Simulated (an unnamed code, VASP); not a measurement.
**Rb3Cd in VASP and in the unnamed code**

```
Rb Cd
1.0
     0.00000    5.04507    5.04507
     5.04507    0.00000    5.04507
     5.04507    5.04507    0.00000
Rb Cd
3 1
Direct
  0.25000 0.25000 0.25000
  0.75000 0.75000 0.75000
  0.50000 0.50000 0.50000
  0.00000 0.00000 0.00000
```

Alike in both runs: task single point; functional r2SCAN; k mesh 4 × 4 × 4; no spin polarisation.

|  | VASP | unnamed code |
| --- | --- | --- |
| version | VASP 6.6.1 | unnamed code |
| potentials or method | VASP PAW PBE potentials, release 64 (Rb_sv, Cd), cutoff 520 eV | plane waves, PAW |
| occupations | methfessel-paxton of order 1, width 0.1 eV | cold |
| valence electrons in the cell | 39 | 47 |

|  | VASP | unnamed code | unnamed code less VASP |
| --- | --- | --- | --- |
| pressure (GPa) | -0.3 | -0.3 | 0.00 |

VASP's potentials were made for PBE, not for r2SCAN. VASP's potentials hold 39 valence electrons a cell and the unnamed code's 47, so a difference there can come from the potentials and not from the codes.
